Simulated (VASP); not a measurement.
# Sb2Au (Pa-3) in VASP: notebook, part 3 of 3

VASP 6.6.1. The steps go on from the part before.

## (5) Single point, r2SCAN

This run uses another cell than the first one, of 23.96 Å³/atom.

POSCAR reads:

```
Sb2Au
1.0
    6.6002771600      0.0000000000      0.0000000000
    0.0000000000      6.6002771600      0.0000000000
    0.0000000000      0.0000000000      6.6002771600
Sb Au
8 4
Direct
    0.3757263597      0.3757263597      0.3757263597
    0.1242736403      0.6242736403      0.8757263597
    0.8757263597      0.1242736403      0.6242736403
    0.6242736403      0.8757263597      0.1242736403
    0.6242736403      0.6242736403      0.6242736403
    0.8757263597      0.3757263597      0.1242736403
    0.1242736403      0.8757263597      0.3757263597
    0.3757263597      0.1242736403      0.8757263597
    0.0000000000      0.0000000000      0.0000000000
    0.5000000000      0.0000000000      0.5000000000
    0.5000000000      0.5000000000      0.0000000000
    0.0000000000      0.5000000000      0.5000000000
```

INCAR.step1 reads:

```
SYSTEM = Sb2Au
PREC = Accurate
ENCUT = 550
ISMEAR = -1
SIGMA = 0.1
LREAL = .FALSE.
LASPH = .TRUE.
NELM = 120
NBANDS = 54
GGA = PE
ALGO = Normal
EDIFF = 1E-5
LWAVE = .TRUE.
LCHARG = .FALSE.
GGA_COMPAT = .FALSE.
```

INCAR.step2 reads:

```
SYSTEM = Sb2Au
PREC = Accurate
ENCUT = 550
EDIFF = 1E-6
ISMEAR = -1
SIGMA = 0.1
LREAL = .FALSE.
LASPH = .TRUE.
NELM = 120
ALGO = Normal
ISIF = 2
LWAVE = .FALSE.
LCHARG = .FALSE.
METAGGA = R2SCAN
LMIXTAU = .TRUE.
NBANDS = 54
ISTART = 1
GGA_COMPAT = .FALSE.
```

KPOINTS reads:

```
regular mesh
0
G
  5 5 5
  0 0 0
```

Potentials or basis: VASP PAW PBE potentials, release 64 (Sb, Au).

The run is started by

```sh
> cat potpaw_PBE.64/Sb/POTCAR potpaw_PBE.64/Au/POTCAR > POTCAR
> cp INCAR.step1 INCAR
> mpirun -np 1 vasp_std > vasp.out
> cp INCAR.step2 INCAR
> mpirun -np 1 vasp_std > vasp.out
```

OUTCAR:

```text
SYSTEM = Sb2Au
   PREC = Accurate
   ENCUT = 550
   EDIFF = 1E-6
   ISMEAR = -1
   LREAL = .FALSE.
   LASPH = .TRUE.
   NELM = 120
   ISIF = 2
   METAGGA = R2SCAN
   ISTART = 1

 ion  position               nearest neighbor table
   1  0.376  0.376  0.376-  10 2.74  11 2.74  12 2.74   5 2.84   6 3.69   7 3.69   8 3.69   8 3.69
                             7 3.69   6 3.69
   2  0.124  0.624  0.876-   9 2.74  11 2.74  12 2.74   6 2.84   5 3.69   7 3.69   8 3.69   7 3.69
                             8 3.69   5 3.69
   3  0.876  0.124  0.624-   9 2.74  10 2.74  12 2.74   7 2.84   6 3.69   5 3.69   8 3.69   6 3.69
                             5 3.69   8 3.69
   4  0.624  0.876  0.124-   9 2.74  10 2.74  11 2.74   8 2.84   6 3.69   7 3.69   5 3.69   5 3.69
                             6 3.69   7 3.69
   5  0.624  0.624  0.624-  10 2.74  11 2.74  12 2.74   1 2.84   2 3.69   3 3.69   4 3.69   4 3.69
                             3 3.69   2 3.69
   6  0.876  0.376  0.124-   9 2.74  11 2.74  12 2.74   2 2.84   1 3.69   3 3.69   4 3.69   3 3.69
                             4 3.69   1 3.69
   7  0.124  0.876  0.376-   9 2.74  10 2.74  12 2.74   3 2.84   2 3.69   1 3.69   4 3.69   2 3.69
                             1 3.69   4 3.69
   8  0.376  0.124  0.876-   9 2.74  10 2.74  11 2.74   4 2.84   2 3.69   3 3.69   1 3.69   1 3.69
                             2 3.69   3 3.69
   9  0.000  0.000  0.000-   2 2.74   3 2.74   4 2.74   6 2.74   7 2.74   8 2.74
  10  0.500  0.000  0.500-   1 2.74   3 2.74   4 2.74   5 2.74   7 2.74   8 2.74
  11  0.500  0.500  0.000-   1 2.74   2 2.74   4 2.74   5 2.74   6 2.74   8 2.74
  12  0.000  0.500  0.500-   1 2.74   2 2.74   3 2.74   5 2.74   6 2.74   7 2.74

  LATTYP: Found a simple cubic cell.
 ALAT       =     6.6002771600

  Lattice vectors:

 A1 = (   6.6002771600,   0.0000000000,   0.0000000000)
 A2 = (   0.0000000000,   6.6002771600,   0.0000000000)
 A3 = (   0.0000000000,   0.0000000000,   6.6002771600)

Analysis of symmetry for initial positions (statically):
=====================================================================
 Subroutine PRICEL returns:
 Original cell was already a primitive cell.

 Routine SETGRP: Setting up the symmetry group for a
 simple cubic supercell.

 Subroutine GETGRP returns: Found 24 space group operations
 (whereof  6 operations were pure point group operations)
 out of a pool of 48 trial point group operations.

The static configuration has the point symmetry S_6 .
 The point group associated with its full space group is T_h .

Analysis of symmetry for dynamics (positions and initial velocities):
=====================================================================
 Subroutine PRICEL returns:
 Original cell was already a primitive cell.

 Routine SETGRP: Setting up the symmetry group for a
 simple cubic supercell.

 Subroutine GETGRP returns: Found 24 space group operations
 (whereof  6 operations were pure point group operations)
 out of a pool of 48 trial point group operations.

The dynamic configuration has the point symmetry S_6 .
 The point group associated with its full space group is T_h .

 Subroutine INISYM returns: Found 24 space group operations
 (whereof  6 operations are pure point group operations),
 and found     1 'primitive' translations

[... 82 lines left out ...]
   k-points           NKPTS =     11   k-points in BZ     NKDIM =     11   number of bands    NBANDS=     54
   number of dos      NEDOS =    301   number of ions     NIONS =     12
   total plane-waves  NPLWV = 125000
   dimension x,y,z NGX =    50 NGY =   50 NGZ =   50
   dimension x,y,z NGXF=   100 NGYF=  100 NGZF=  100
   ions per type =               8   4
   NGX,Y,Z   is equivalent  to a cutoff of  12.59, 12.59, 12.59 a.u.
   NGXF,Y,Z  is equivalent  to a cutoff of  25.19, 25.19, 25.19 a.u.
 SYSTEM =  Sb2Au
   PREC   = accura    normal or accurate (medium, high low for compatibility)
   ISTART =      1    job   : 0-new  1-cont  2-samecut
   ICHARG =      0    charge: 1-file 2-atom 10-const
   ISPIN  =      1    spin polarized calculation?
   LNONCOLLINEAR =      F non collinear calculations
   LSORBIT =      F    spin-orbit coupling
   LASPH  =      T    aspherical Exc in radial PAW
   ENCUT  =  550.0 eV  40.42 Ry    6.36 a.u.  12.62 12.62 12.62*2*pi/ulx,y,z
   NELM   =    120;   NELMIN=  2; NELMDL=  0     # of ELM steps
   EDIFF  = 0.1E-05   stopping-criterion for ELM
   LREAL  =      F    real-space projection
   EDIFFG = 0.1E-04   stopping-criterion for IOM
   NSW    =      0    number of steps for IOM
   IBRION =     -1    ionic relax: 0-MD 1-quasi-New 2-CG
   NFREE  =      0    steps in history (QN), initial steepest desc. (CG)
   ISIF   =      2    stress and relaxation
   ISYM   =      2    0-nonsym 1-usesym 2-fastsym
   POTIM  = 0.5000    time-step for ionic-motion
   TEBEG  =    0.0;   TEEND  =   0.0 temperature during run
   PSTRESS=    0.0 pullay stress
   NELECT =      84.0000    total number of electrons
   NUPDOWN=      -1.0000    fix difference up-down
   EMIN   =  10.00;   EMAX   =-10.00  energy-range for DOS
   EFERMI =   0.00;   METHOD = LEGACY
   ISMEAR =    -1;   SIGMA  =   0.10  broadening in eV -4-tet -1-fermi 0-gaus
   EFERMI_NEDOS =   21; number of points for ismear=-14 and -15
   IALGO  =     38    algorithm
   IMIX   =      4    mixing-type and parameters
     AMIX     =   0.40;   BMIX     =  1.00
     AMIX_MAG =   1.60;   BMIX_MAG =  1.00
  volume/ion in A,a.u.               =      23.96       161.70
  Fermi-wavevector in a.u.,A,eV,Ry     =   1.086273  2.052759 16.054733  1.179990
  Thomas-Fermi vector in A             =   2.222406
   LORBIT       =      0    0 simple, 1 ext, 2 COOP (PROOUT), +10 PAW based schemes
   METAGGA = R2SCAN    functional components
   LHFCALC =     F    Hartree Fock is set to
   AEXX    =    0.0000 exact exchange contribution
   IVDW    =     0    specifies the selected vdW correction
   LEPSILON=     F    determine dielectric tensor
   LRPA    =     F    only Hartree local field effects (RPA)
 non-spin polarized calculation
  energy-cutoff  :      550.00
  volume of cell :      287.53
 maximum number of plane-waves:      8446
   NGX = 25   NGY = 25   NGZ = 25

 number of electron      84.0000000 magnetization

 Free energy of the ion-electron system (eV)
  ---------------------------------------------------
  ext. energy  EPLUGINS =         0.00000000
  ---------------------------------------------------
  free energy    TOTEN  =      -408.60739173 eV

  energy without entropy =     -408.47407403  energy(sigma->0) =     -408.54073288

 E-fermi :   8.6701     XC(G=0): -11.2359

 val. band max:        8.6305617870   @ k =   0.4000   0.4000   0.2000
 cond. band min:       8.9135155424   @ k =   0.4000   0.4000   0.2000
 fundamental gap:      0.2829537554
 Fermi energy:         8.6701266025

 k-point     1 :       0.0000    0.0000    0.0000
  band No.  band energies     occupation
      1      -4.5964      2.00000
      2      -2.4860      2.00000
      3      -2.4860      2.00000
      4      -2.4860      2.00000
      5      -0.8514      2.00000
      6      -0.8514      2.00000
[... 616 lines left out ...]
     53      12.5007      0.00000
     54      13.2038      0.00000

------------------------ aborting loop because EDIFF is reached ----------------------------------------

  FORCE on cell =-STRESS in cart. coord.  units (eV):
  Direction    XX          YY          ZZ          XY          YZ          ZX
  --------------------------------------------------------------------------------------
  -------------------------------------------------------------------------------------
  Total       10.2215538     10.2215538     10.2215538      0.0000000     -0.0000000     -0.0000000
  in kB       56.9561968     56.9561968     56.9561968      0.0000000     -0.0000000     -0.0000000
  external PRESSURE =      56.9561968 kB  Pullay stress =       0.0000000 kB

 VOLUME and BASIS-vectors are now :
 -----------------------------------------------------------------------------
  energy-cutoff  :      550.00
  volume of cell :      287.53
      direct lattice vectors                 reciprocal lattice vectors
     6.600277160  0.000000000  0.000000000     0.151508789  0.000000000  0.000000000
     0.000000000  6.600277160  0.000000000     0.000000000  0.151508789  0.000000000
     0.000000000  0.000000000  6.600277160     0.000000000  0.000000000  0.151508789

 POSITION                                       TOTAL-FORCE (eV/Angst)
 -----------------------------------------------------------------------------------
      2.47990      2.47990      2.47990        -0.024121     -0.024121     -0.024121
      0.82024      4.12038      5.78004         0.024121      0.024121     -0.024121
      5.78004      0.82024      4.12038        -0.024121      0.024121      0.024121
      4.12038      5.78004      0.82024         0.024121     -0.024121      0.024121
      4.12038      4.12038      4.12038         0.024121      0.024121      0.024121
      5.78004      2.47990      0.82024        -0.024121     -0.024121      0.024121
      0.82024      5.78004      2.47990         0.024121     -0.024121     -0.024121
      2.47990      0.82024      5.78004        -0.024121      0.024121     -0.024121
      0.00000      0.00000      0.00000        -0.000000      0.000000      0.000000
      3.30014      0.00000      3.30014        -0.000000      0.000000      0.000000
      3.30014      3.30014      0.00000        -0.000000      0.000000      0.000000
      0.00000      3.30014      3.30014        -0.000000      0.000000      0.000000
 -----------------------------------------------------------------------------------
    total drift:                                0.000000      0.000000      0.000000

  FREE ENERGIE OF THE ION-ELECTRON SYSTEM (eV)
  ---------------------------------------------------
  free  energy   TOTEN  =      -408.6073917265 eV

  energy  without entropy=     -408.4740740258  energy(sigma->0) =     -408.54073288
```

Wall time 7.3 min (1 thread of Oxide Virtual Turin-like, shared host); peak memory 0.43 GiB.

What came out:

```yaml
Free_energy: -408.6074 eV
Pressure: 5.7 GPa
Largest_force: 0.042 eV/Å
Band_gap_on_the_k_mesh: zero (bands 42 and 43 overlap by 1.44 eV)
```

Forces in eV/Å, atoms in the order of the input:
```
Sb  -0.024 -0.024 -0.024
Sb   0.024  0.024 -0.024
Sb  -0.024  0.024  0.024
Sb   0.024 -0.024  0.024
Sb   0.024  0.024  0.024
Sb  -0.024 -0.024  0.024
Sb   0.024 -0.024 -0.024
Sb  -0.024  0.024 -0.024
Au   0.000  0.000  0.000
Au   0.000  0.000  0.000
Au   0.000  0.000  0.000
Au   0.000  0.000  0.000
```

Levels at points of the mesh, in eV from the Fermi level:
```csv
k point,band 40,band 41,band 42,band 43,band 44,band 45,band 46,band 47
"(0.00, 0.00, 0.00)",-1.53,-1.13,-1.13,-1.13,0.79,2.09,2.09,2.09
```

Caveat: the cell stands under pressure; the PAW data sets were made with another functional, which shifts forces and pressure a little; spin-orbit coupling is left out, which moves the levels of the heavy elements.

## (6) Single point, r2SCAN

This run uses another cell than the first one, of 24.47 Å³/atom.

POSCAR reads:

```
Sb2Au
1.0
    6.6467595100      0.0000000000      0.0000000000
    0.0000000000      6.6467595100      0.0000000000
    0.0000000000      0.0000000000      6.6467595100
Sb Au
8 4
Direct
    0.3760300890      0.3760300890      0.3760300890
    0.1239699110      0.6239699110      0.8760300890
    0.8760300890      0.1239699110      0.6239699110
    0.6239699110      0.8760300890      0.1239699110
    0.6239699110      0.6239699110      0.6239699110
    0.8760300890      0.3760300890      0.1239699110
    0.1239699110      0.8760300890      0.3760300890
    0.3760300890      0.1239699110      0.8760300890
    0.0000000000      0.0000000000      0.0000000000
    0.5000000000      0.0000000000      0.5000000000
    0.5000000000      0.5000000000      0.0000000000
    0.0000000000      0.5000000000      0.5000000000
```

INCAR.step1 reads:

```
SYSTEM = Sb2Au
  ALGO = Normal
  EDIFF = 1E-5
  ENCUT = 550
  GGA = PE
  GGA_COMPAT = .False.
  ISMEAR = -1
  LASPH = .True.
  LCHARG = .False.
  LREAL = .False.
  LWAVE = .True.
  NBANDS = 54
  NELM = 120
  PREC = Accurate
  SIGMA = 0.1
```

INCAR.step2 reads:

```
SYSTEM = Sb2Au
  ALGO = Normal
  EDIFF = 1E-6
  ENCUT = 550
  GGA_COMPAT = .False.
  ISIF = 2
  ISMEAR = -1
  ISTART = 1
  LASPH = .True.
  LCHARG = .True.
  LELF = .True.
  LMIXTAU = .True.
  LREAL = .False.
  LVHAR = .True.
  LWAVE = .False.
  METAGGA = R2SCAN
  NBANDS = 54
  NELM = 120
  PREC = Accurate
  SIGMA = 0.1
```

KPOINTS reads:

```
k-points
0
Gamma
  5 5 5
  0 0 0
```

Potentials or basis: VASP PAW PBE potentials, release 64 (Sb, Au).

The run is started by

```sh
> cat potpaw_PBE.64/Sb/POTCAR potpaw_PBE.64/Au/POTCAR > POTCAR
> cp INCAR.step1 INCAR
> mpirun -np 1 vasp_std > vasp.out
> cp INCAR.step2 INCAR
> mpirun -np 1 vasp_std > vasp.out
```

Run time: 8.6 min. Hardware: 1 thread of Oxide Virtual Turin-like, shared host; peak memory 0.47 GiB.

The run converged. Its results:

- Free energy: -408.7816 eV
- Pressure: 3.5 GPa
- Largest force: 0.036 eV/Å
- Band gap on the k mesh: zero (bands 42 and 43 overlap by 1.40 eV)

Forces in eV/Å, atoms in the order of the input:
```
Sb  -0.021 -0.021 -0.021
Sb   0.021  0.021 -0.021
Sb  -0.021  0.021  0.021
Sb   0.021 -0.021  0.021
Sb   0.021  0.021  0.021
Sb  -0.021 -0.021  0.021
Sb   0.021 -0.021 -0.021
Sb  -0.021  0.021 -0.021
Au   0.000  0.000  0.000
Au   0.000  0.000  0.000
Au   0.000  0.000  0.000
Au   0.000  0.000  0.000
```

Levels at points of the mesh, in eV from the Fermi level:
```
           k point  band 41  band 42  band 43  band 44  band 45  band 46
(0.00, 0.00, 0.00)    -1.08    -1.08    -1.08     0.87     2.06     2.06
```

Caveat: the cell stands under pressure; the PAW data sets were made with another functional, which shifts forces and pressure a little; spin-orbit coupling is left out, which moves the levels of the heavy elements.

## (7) The runs side by side

```tsv
task	cell	cutoff (eV)	gap on the mesh (eV)	pressure (GPa)	largest force (eV/Å)
relaxation of the atoms	atoms relaxed from a = 6.738 Å, 12 atoms, atomic positions A	500	none	-0.2	-
relaxation of the atoms	atoms relaxed from a = 6.647 Å, 12 atoms, atomic positions A	500	none	3.5	-
relaxation of the atoms	atoms relaxed from a = 6.600 Å, 12 atoms, atomic positions A	500	none	5.7	-
single point	a = 6.600 Å, 12 atoms, atomic positions B	550	none	5.7	0.04
single point	a = 6.647 Å, 12 atoms, atomic positions C	550	none	3.5	0.04
```

Alike in all rows: level r2SCAN; potentials or basis VASP PAW PBE potentials, release 64 (Sb, Au); no spin polarisation; k mesh 5 × 5 × 5; smearing fermi-dirac 0.1 eV.

Caveats: the PAW data sets were made with another functional, which shifts forces and pressure a little; spin-orbit coupling is left out, which moves the levels of the heavy elements; the cell stands under pressure (at least some runs).

Absolute energies hang on the potentials; compare differences alone.

The gap in the log of VASP goes by the Fermi energy; the results here count the filled bands.